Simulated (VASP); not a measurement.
# LiIn (P1) in VASP: notebook

The runs below take LiIn through single point, with r2SCAN.

Program: VASP 6.6.1. These are calculated values, not measurements. Logs are shortened: lines on timing, memory, paths and dates and some standing lists are left out, and cuts for length are marked.

## Step 1: The cell of the first run

The typed cell holds 4 atoms: a = 4.798 Å, b = 4.798 Å, c = 4.798 Å, α = 60.00°, β = 60.00°, γ = 60.00°.

## Step 2: Single point, r2SCAN

POSCAR

```
LiIn
1.0
    0.0000000000      3.3930000000      3.3930000000
    3.3930000000      0.0000000000      3.3930000000
    3.3930000000      3.3930000000      0.0000000000
Li In
2 2
Direct
    0.5059358974      0.4793255231      0.5228377542
    0.7762561155      0.7065921014      0.7803572060
   -0.0029165930     -0.0004417919      0.0020450928
    0.2509708223      0.2543150604      0.2447394636
```

INCAR.step1

```
SYSTEM = LiIn
PREC = Accurate
ENCUT = 520
ISMEAR = -1
SIGMA = 0.08
LREAL = .FALSE.
LASPH = .TRUE.
NELM = 60
NBANDS = 24
GGA = PE
ALGO = Normal
EDIFF = 1E-4
LWAVE = .TRUE.
LCHARG = .FALSE.
```

INCAR.step2

```
SYSTEM = LiIn
PREC = Accurate
ENCUT = 520
EDIFF = 1E-6
ISMEAR = -1
SIGMA = 0.08
LREAL = .FALSE.
LASPH = .TRUE.
NELM = 60
ALGO = Normal
ISIF = 2
LWAVE = .FALSE.
LCHARG = .FALSE.
METAGGA = R2SCAN
LMIXTAU = .TRUE.
NBANDS = 24
ISTART = 1
```

KPOINTS

```
Automatic mesh
0
G
  5 5 5
  0 0 0
```

Potentials or basis: VASP PAW PBE potentials, release 64 (Li_sv, In_d).

On the command line:

```sh
$ cat potpaw_PBE.64/Li_sv/POTCAR potpaw_PBE.64/In_d/POTCAR > POTCAR
$ cp INCAR.step1 INCAR
$ mpirun -np 1 vasp_std > vasp.out
$ cp INCAR.step2 INCAR
$ mpirun -np 1 vasp_std > vasp.out
```

OUTCAR:

```text
SYSTEM = LiIn
   PREC = Accurate
   ENCUT = 520
   EDIFF = 1E-6
   ISMEAR = -1
   LREAL = .FALSE.
   LASPH = .TRUE.
   NELM = 60
   ISIF = 2
   METAGGA = R2SCAN
   ISTART = 1

 ion  position               nearest neighbor table
   1  0.506  0.479  0.523-   4 2.83   4 2.92   4 2.97   4 3.04   3 3.29
   2  0.776  0.707  0.780-   3 2.77   3 2.89   3 3.05   3 3.06   4 3.19
   3  0.997  1.000  0.002-   2 2.77   2 2.89   4 2.92   4 2.92   4 2.94   4 2.97   2 3.05   2 3.06
                             1 3.29
   4  0.251  0.254  0.245-   1 2.83   3 2.92   1 2.92   3 2.92   3 2.94   3 2.97   1 2.97   1 3.04
                             2 3.19

  LATTYP: Found a face centered cubic cell.
 ALAT       =     6.7860000000

  Lattice vectors:

 A1 = (   0.0000000000,   3.3930000000,   3.3930000000)
 A2 = (   3.3930000000,   0.0000000000,   3.3930000000)
 A3 = (   3.3930000000,   3.3930000000,   0.0000000000)

Analysis of symmetry for initial positions (statically):
=====================================================================
 Subroutine PRICEL returns:
 Original cell was already a primitive cell.

 Routine SETGRP: Setting up the symmetry group for a
 face centered cubic supercell.

 Subroutine GETGRP returns: Found  1 space group operations
 (whereof  1 operations were pure point group operations)
 out of a pool of 48 trial point group operations.

The static configuration has the point symmetry C_1 .

Analysis of symmetry for dynamics (positions and initial velocities):
=====================================================================
 Subroutine PRICEL returns:
 Original cell was already a primitive cell.

 Routine SETGRP: Setting up the symmetry group for a
 face centered cubic supercell.

 Subroutine GETGRP returns: Found  1 space group operations
 (whereof  1 operations were pure point group operations)
 out of a pool of 48 trial point group operations.

The dynamic configuration has the point symmetry C_1 .

 Subroutine INISYM returns: Found  1 space group operations
 (whereof  1 operations are pure point group operations),
 and found     1 'primitive' translations

----------------------------------------------------------------------------------------

                                     Primitive cell

  volume of cell :      78.1235

  direct lattice vectors                    reciprocal lattice vectors
     0.000000000  3.393000000  3.393000000    -0.147362216  0.147362216  0.147362216
     3.393000000  0.000000000  3.393000000     0.147362216 -0.147362216  0.147362216
     3.393000000  3.393000000  0.000000000     0.147362216  0.147362216 -0.147362216

  length of vectors
     4.798426617  4.798426617  4.798426617     0.255238846  0.255238846  0.255238846

  position of ions in fractional coordinates (direct lattice)
     0.505935897  0.479325523  0.522837754
     0.776256115  0.706592101  0.780357206
     0.997083407  0.999558208  0.002045093
     0.250970822  0.254315060  0.244739464

  ion indices of the primitive-cell ions
   primitive index   ion index
                 1           1
                 2           2
                 3           3
                 4           4

----------------------------------------------------------------------------------------

 KPOINTS: Automatic mesh

Automatic generation of k-mesh.
 Grid dimensions read from file:
 generate k-points for:    5    5    5

 Generating k-lattice:

  Cartesian coordinates                     Fractional coordinates (reciprocal lattice)
    -0.029472443  0.029472443  0.029472443     0.200000000  0.000000000  0.000000000
     0.029472443 -0.029472443  0.029472443     0.000000000  0.200000000  0.000000000
     0.029472443  0.029472443 -0.029472443     0.000000000  0.000000000  0.200000000

  Length of vectors
     0.051047769  0.051047769  0.051047769

  Shift w.r.t. Gamma in fractional coordinates (k-lattice)
     0.000000000  0.000000000  0.000000000

 Subroutine IBZKPT returns following result:
 ===========================================

 Found     63 irreducible k-points:

 Following reciprocal coordinates:
            Coordinates               Weight
  0.000000  0.000000  0.000000      1.000000
  0.200000  0.000000  0.000000      2.000000
  0.000000  0.200000  0.000000      2.000000
  0.000000  0.000000  0.200000      2.000000
  0.200000  0.200000  0.200000      2.000000
  0.400000  0.000000  0.000000      2.000000
[... 16 lines left out ...]
  0.200000  0.400000  0.400000      2.000000
  0.400000  0.000000  0.200000      2.000000
 [... further k-points ...]
   k-points           NKPTS =     63   k-points in BZ     NKDIM =     63   number of bands    NBANDS=     24
   number of dos      NEDOS =    301   number of ions     NIONS =      4
   total plane-waves  NPLWV =  46656
   dimension x,y,z NGX =    36 NGY =   36 NGZ =   36
   dimension x,y,z NGXF=    72 NGYF=   72 NGZF=   72
   ions per type =               2   2
   NGX,Y,Z   is equivalent  to a cutoff of  12.47, 12.47, 12.47 a.u.
   NGXF,Y,Z  is equivalent  to a cutoff of  24.95, 24.95, 24.95 a.u.
 SYSTEM =  LiIn
   PREC   = accura    normal or accurate (medium, high low for compatibility)
   ISTART =      1    job   : 0-new  1-cont  2-samecut
   ICHARG =      0    charge: 1-file 2-atom 10-const
   ISPIN  =      1    spin polarized calculation?
   LNONCOLLINEAR =      F non collinear calculations
   LSORBIT =      F    spin-orbit coupling
   LASPH  =      T    aspherical Exc in radial PAW
   ENCUT  =  520.0 eV  38.22 Ry    6.18 a.u.   8.92  8.92  8.92*2*pi/ulx,y,z
   NELM   =     60;   NELMIN=  2; NELMDL=  0     # of ELM steps
   EDIFF  = 0.1E-05   stopping-criterion for ELM
   LREAL  =      F    real-space projection
[... 7 lines left out ...]
   TEBEG  =    0.0;   TEEND  =   0.0 temperature during run
   PSTRESS=    0.0 pullay stress
   NELECT =      32.0000    total number of electrons
   NUPDOWN=      -1.0000    fix difference up-down
   EMIN   =  10.00;   EMAX   =-10.00  energy-range for DOS
   EFERMI =   0.00;   METHOD = LEGACY
   ISMEAR =    -1;   SIGMA  =   0.08  broadening in eV -4-tet -1-fermi 0-gaus
   EFERMI_NEDOS =   21; number of points for ismear=-14 and -15
   IALGO  =     38    algorithm
   IMIX   =      4    mixing-type and parameters
     AMIX     =   0.40;   BMIX     =  1.00
     AMIX_MAG =   1.60;   BMIX_MAG =  1.00
  volume/ion in A,a.u.               =      19.53       131.80
  Fermi-wavevector in a.u.,A,eV,Ry     =   1.215806  2.297540 20.111919  1.478184
  Thomas-Fermi vector in A             =   2.351181
   LORBIT       =      0    0 simple, 1 ext, 2 COOP (PROOUT), +10 PAW based schemes
   METAGGA = R2SCAN    functional components
   LHFCALC =     F    Hartree Fock is set to
   AEXX    =    0.0000 exact exchange contribution
   IVDW    =     0    specifies the selected vdW correction
   LEPSILON=     F    determine dielectric tensor
   LRPA    =     F    only Hartree local field effects (RPA)
 non-spin polarized calculation
  energy-cutoff  :      520.00
  volume of cell :       78.12
 maximum number of plane-waves:      2115
   NGX = 17   NGY = 17   NGZ = 17

 number of electron      31.9999996 magnetization

 Free energy of the ion-electron system (eV)
  ---------------------------------------------------
  ext. energy  EPLUGINS =         0.00000000
  ---------------------------------------------------
  free energy    TOTEN  =       -51.28263911 eV

  energy without entropy =      -51.26986349  energy(sigma->0) =      -51.27625130

 E-fermi :   6.5790     XC(G=0): -10.2032

 val. band max:        6.2178357070   @ k =   0.2000   0.0000   0.0000
 cond. band min:       6.6509996076   @ k =   0.4000   0.4000   0.0000
 fundamental gap:      0.4331639006
 Fermi energy:         6.5789514814

 k-point     1 :       0.0000    0.0000    0.0000
  band No.  band energies     occupation
      1     -42.9308      2.00000
      2     -42.9124      2.00000
      3      -9.3139      2.00000
      4      -9.3057      2.00000
      5      -9.2948      2.00000
      6      -9.2534      2.00000
[... 16 lines left out ...]
     23      10.5599      0.00000
     24      11.2606      0.00000

 k-point     2 :       0.2000    0.0000    0.0000
  band No.  band energies     occupation
      1     -42.9293      2.00000
      2     -42.9140      2.00000
      3      -9.3445      2.00000
      4      -9.3299      2.00000
      5      -9.3001      2.00000
      6      -9.2052      2.00000
[... 16 lines left out ...]
     23      10.9791      0.00000
     24      12.8385      0.00000

 k-point     3 :       0.0000    0.2000    0.0000
  band No.  band energies     occupation
      1     -42.9299      2.00000
      2     -42.9134      2.00000
      3      -9.3412      2.00000
      4      -9.3305      2.00000
      5      -9.3071      2.00000
      6      -9.2037      2.00000
[... 16 lines left out ...]
     23      10.9832      0.00000
     24      12.8831      0.00000

 k-point     4 :       0.0000    0.0000    0.2000
  band No.  band energies     occupation
      1     -42.9295      2.00000
      2     -42.9138      2.00000
      3      -9.3405      2.00000
      4      -9.3320      2.00000
      5      -9.2817      2.00000
      6      -9.2124      2.00000
[... 16 lines left out ...]
     23      10.9849      0.00000
     24      12.8540      0.00000

 k-point     5 :       0.2000    0.2000    0.2000
  band No.  band energies     occupation
      1     -42.9296      2.00000
      2     -42.9136      2.00000
      3      -9.3443      2.00000
      4      -9.3296      2.00000
      5      -9.2918      2.00000
      6      -9.2088      2.00000
[... 16 lines left out ...]
     23      10.9809      0.00000
     24      12.8568      0.00000

 k-point     6 :       0.4000    0.0000    0.0000
  band No.  band energies     occupation
      1     -42.9259      2.00000
      2     -42.9173      2.00000
      3      -9.3589      2.00000
      4      -9.3398      2.00000
      5      -9.2935      2.00000
      6      -9.1798      2.00000
[... 16 lines left out ...]
     23      13.3639      0.00000
     24      15.8124      0.00000
[... 379 lines left out ...]
 k-point    21 :       0.0000    0.2000    0.4000
  band No.  band energies     occupation
      1     -42.9264      2.00000
      2     -42.9169      2.00000
      3      -9.3812      2.00000
      4      -9.3435      2.00000
      5      -9.2660      2.00000
      6      -9.1614      2.00000
[... 16 lines left out ...]
     23      13.6953      0.00000
     24      15.5804      0.00000

 k-point    22 :      -0.2000    0.2000   -0.2000
  band No.  band energies     occupation
      1     -42.9274      2.00000
      2     -42.9159      2.00000
      3      -9.3799      2.00000
      4      -9.3433      2.00000
      5      -9.2933      2.00000
      6      -9.1566      2.00000
[... 16 lines left out ...]
     23      13.7072      0.00000
     24      15.6098      0.00000

 k-point    23 :       0.2000    0.4000    0.4000
  band No.  band energies     occupation
      1     -42.9270      2.00000
      2     -42.9163      2.00000
      3      -9.3813      2.00000
      4      -9.3441      2.00000
      5      -9.2783      2.00000
      6      -9.1586      2.00000
[... 16 lines left out ...]
     23      13.7018      0.00000
     24      15.5342      0.00000

 k-point    24 :       0.4000    0.0000    0.2000
  band No.  band energies     occupation
      1     -42.9264      2.00000
      2     -42.9169      2.00000
      3      -9.3702      2.00000
      4      -9.3525      2.00000
      5      -9.2945      2.00000
      6      -9.1579      2.00000
[... 16 lines left out ...]
     23      13.6738      0.00000
     24      15.6205      0.00000

 [... further k-points ...]

------------------------ aborting loop because EDIFF is reached ----------------------------------------

  FORCE on cell =-STRESS in cart. coord.  units (eV):
  Direction    XX          YY          ZZ          XY          YZ          ZX
  --------------------------------------------------------------------------------------
  -------------------------------------------------------------------------------------
  Total        0.1789984      0.2456662      0.1939458     -0.1024364     -0.0838775      0.0401699
  in kB        3.6709483      5.0381878      3.9774921     -2.1007932     -1.7201825      0.8238154
  external PRESSURE =       4.2288761 kB  Pullay stress =       0.0000000 kB

 VOLUME and BASIS-vectors are now :
 -----------------------------------------------------------------------------
  energy-cutoff  :      520.00
  volume of cell :       78.12
      direct lattice vectors                 reciprocal lattice vectors
     0.000000000  3.393000000  3.393000000    -0.147362216  0.147362216  0.147362216
     3.393000000  0.000000000  3.393000000     0.147362216 -0.147362216  0.147362216
     3.393000000  3.393000000  0.000000000     0.147362216  0.147362216 -0.147362216

 POSITION                                       TOTAL-FORCE (eV/Angst)
 -----------------------------------------------------------------------------------
      3.40034      3.49063      3.34299        -0.050259     -0.030521      0.065366
      5.04522      5.28159      5.03130         0.096613     -0.248651      0.038949
      3.39844      3.39004      6.77461        -0.108020      0.123599      0.050476
      1.69329      1.68195      1.71444         0.061666      0.155573     -0.154790
 -----------------------------------------------------------------------------------
    total drift:                                0.024958     -0.011548     -0.055316

  FREE ENERGIE OF THE ION-ELECTRON SYSTEM (eV)
  ---------------------------------------------------
  free  energy   TOTEN  =       -51.2826391122 eV

  energy  without entropy=      -51.2698634874  energy(sigma->0) =      -51.27625130
```

Run time: 12 min. Hardware: 1 thread of Intel Xeon 8259CL, shared host; peak memory 0.28 GiB.

What came out:

| Quantity | Value |
| --- | --- |
| Free energy | -51.2826 eV |
| Largest force | 0.270 eV/Å |
| Band gap on the k mesh | zero (band 16 reaches 7.23 eV, above the bottom of band 17 at 6.65 eV) |

Forces on the atoms (eV/Å):
```
Li  -0.050 -0.031  0.065
Li   0.097 -0.249  0.039
In  -0.108  0.124  0.050
In   0.062  0.156 -0.155
```

Caveat: the cutoff is under 1.25 times the usual one of these potentials, so pressure, stress and relaxed cells hold a basis-set (Pulay) error; the PAW data sets were made with another functional, which shifts forces and pressure a little; spin-orbit coupling is left out, which moves the levels of the heavy elements.

## Step 3: Single point, r2SCAN

POSCAR

```
LiIn
1.0
    0.0000000000      3.3930000000      3.3930000000
    3.3930000000      0.0000000000      3.3930000000
    3.3930000000      3.3930000000      0.0000000000
Li In
2 2
Direct
    0.5282262010      0.4472833775      0.5403099027
    0.7888642794      0.6842421161      0.8059538756
   -0.0061486885     -0.0031466254      0.0058418803
    0.2520935750      0.2603075449      0.2383396699
```

INCAR.step1

```
ALGO     = Normal         # electronic algorithm
EDIFF    = 1E-4           # SCF threshold, eV
ENCUT    = 520            # plane-wave cutoff, eV
GGA      = PE             # functional
ISMEAR   = -1             # smearing method
LASPH    = T              # aspherical terms in the spheres
LCHARG   = F              # write CHGCAR
LREAL    = F              # projectors in reciprocal space
LWAVE    = T              # write WAVECAR
NBANDS   = 24             # bands
NELM     = 100            # most SCF steps
PREC     = Accurate       # precision mode
SIGMA    = 0.08           # smearing width, eV
```

INCAR.step2

```
ALGO     = Normal         # electronic algorithm
EDIFF    = 1E-7           # SCF threshold, eV
ENCUT    = 520            # plane-wave cutoff, eV
ISIF     = 2              # what is computed and relaxed
ISMEAR   = -1             # smearing method
ISTART   = 1            
LASPH    = T              # aspherical terms in the spheres
LCHARG   = F              # write CHGCAR
LMIXTAU  = T            
LREAL    = F              # projectors in reciprocal space
LWAVE    = F              # write WAVECAR
METAGGA  = R2SCAN         # meta-GGA
NBANDS   = 24             # bands
NELM     = 100            # most SCF steps
PREC     = Accurate       # precision mode
SIGMA    = 0.08           # smearing width, eV
```

KPOINTS

```
k-points
0
Gamma
  5 5 5
```

Potentials or basis: VASP PAW PBE potentials, release 64 (Li_sv, In_d).

On the command line:

```sh
$ cat potpaw_PBE.64/Li_sv/POTCAR potpaw_PBE.64/In_d/POTCAR > POTCAR
$ cp INCAR.step1 INCAR
$ mpirun -np 1 vasp_std > vasp.out
$ cp INCAR.step2 INCAR
$ mpirun -np 1 vasp_std > vasp.out
```

Run time: 15 min. Hardware: 1 thread of Intel Xeon 8259CL, shared host; peak memory 0.28 GiB.

It converged, with:

| Property | Result |
| --- | --- |
| Free energy | -51.2144 eV |
| Largest force | 0.553 eV/Å |
| Band gap on the k mesh | zero (band 16 reaches 7.22 eV, above the bottom of band 17 at 6.58 eV) |

Forces on the atoms (eV/Å):
```
Li  -0.031 -0.206  0.124
Li   0.081 -0.368  0.106
In  -0.160  0.185  0.148
In   0.110  0.388 -0.378
```

Levels at points of the mesh, in eV from the Fermi level:
| k point | band 13 | band 14 | band 15 | band 16 | band 17 | band 18 | band 19 | band 20 |
| --- | --- | --- | --- | --- | --- | --- | --- | --- |
| (0.00, 0.00, 0.00) | -9.84 | 0.35 | 0.53 | 0.68 | 0.91 | 1.01 | 1.05 | 1.21 |

Caveat: the cutoff is under 1.25 times the usual one of these potentials, so pressure, stress and relaxed cells hold a basis-set (Pulay) error; the PAW data sets were made with another functional, which shifts forces and pressure a little; spin-orbit coupling is left out, which moves the levels of the heavy elements.
